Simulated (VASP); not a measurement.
**InPt: band structure with PBEsol**

InPt:

```xyz
2
Lattice="1.5824 0.9136 4.3286 -1.5824 0.9136 4.3286 0.0000 -1.8272 4.3286" Properties=species:S:1:pos:R:3 pbc="T T T"
Pt    0.0000    0.0000    0.0000
In    0.0000    0.0000    6.4930
```

The cell comes from a database or a generator and needn't be the stable form of this composition.

```yaml
Program: VASP 6.6.1
Task: band structure
Functional: PBEsol
Potentials_or_basis: VASP PAW PBE potentials, release 64 (Pt, In_d)
Cutoff: 520 eV
k_mesh: 10 × 10 × 10
Occupations: fermi-dirac, width 0.05 eV
Spin: no spin polarisation
Further_INCAR_settings: ALGO = Fast; EDIFF = 1e-06; NBANDS = 18
```

```json
{
  "Band gap along the path": "none (metal or under the smearing width)"
}
```

Levels at the corners of the path, in eV from the Fermi level:
| point | band 8 | band 9 | band 10 | band 11 | band 12 | band 13 | band 14 | band 15 | band 16 | band 17 |
| --- | --- | --- | --- | --- | --- | --- | --- | --- | --- | --- |
| Γ | -2.81 | -2.81 | -1.98 | -1.98 | -1.28 | 2.99 | 10.36 | 10.36 | 11.29 | 12.72 |
| L | -4.18 | -3.70 | -2.82 | -0.93 | 0.39 | 3.33 | 4.65 | 8.30 | 8.95 | 9.85 |
| L | -4.18 | -3.70 | -2.82 | -0.93 | 0.39 | 3.33 | 4.65 | 8.30 | 8.95 | 9.85 |
| B1 | -3.64 | -3.40 | -2.66 | -0.44 | 0.51 | 0.81 | 1.87 | 6.31 | 7.55 | 11.41 |
| B | -3.64 | -3.40 | -2.66 | -0.44 | 0.51 | 0.81 | 1.87 | 6.31 | 7.55 | 11.41 |
| Z | -3.56 | -2.98 | -2.98 | -2.15 | -2.15 | 10.93 | 11.59 | 12.20 | 12.20 | 12.71 |
| Z | -3.56 | -2.98 | -2.98 | -2.15 | -2.15 | 10.93 | 11.59 | 12.20 | 12.20 | 12.70 |
| Γ | -2.81 | -2.81 | -1.98 | -1.98 | -1.28 | 2.99 | 10.36 | 10.36 | 11.29 | 12.72 |
| Γ | -2.81 | -2.81 | -1.98 | -1.98 | -1.28 | 2.99 | 10.36 | 10.36 | 11.29 | 12.72 |
| X | -3.82 | -3.37 | -2.86 | -0.26 | 0.14 | 0.84 | 3.39 | 4.38 | 8.90 | 9.51 |
| Q | -3.82 | -3.37 | -2.86 | -0.26 | 0.14 | 0.84 | 3.39 | 4.38 | 8.90 | 9.51 |
| F | -3.28 | -2.66 | -2.24 | -0.91 | -0.51 | 0.84 | 3.46 | 5.16 | 9.88 | 11.17 |
| F | -3.28 | -2.66 | -2.24 | -0.91 | -0.51 | 0.84 | 3.46 | 5.16 | 9.88 | 11.17 |
| P1 | -3.63 | -2.41 | -1.85 | -1.46 | -0.97 | 0.80 | 5.28 | 5.79 | 9.39 | 10.82 |
| P1 | -3.63 | -2.41 | -1.85 | -1.46 | -0.97 | 0.80 | 5.28 | 5.79 | 9.39 | 10.82 |
| Z | -3.56 | -2.98 | -2.98 | -2.15 | -2.15 | 10.93 | 11.59 | 12.20 | 12.20 | 12.71 |
| L | -4.18 | -3.70 | -2.82 | -0.93 | 0.39 | 3.33 | 4.65 | 8.30 | 8.95 | 9.86 |
| P | -3.63 | -2.41 | -1.85 | -1.46 | -0.97 | 0.80 | 5.28 | 5.79 | 9.39 | 10.82 |

Wall time 3.4 min on 1 thread of AMD EPYC 9R45 (Zen 5) (shared host), peak memory 0.26 GiB.

Caveat: the log is that of the step along the path at fixed density, whose energy, stress, charges and moments have no meaning; spin-orbit coupling is left out, which moves the levels of the heavy elements.
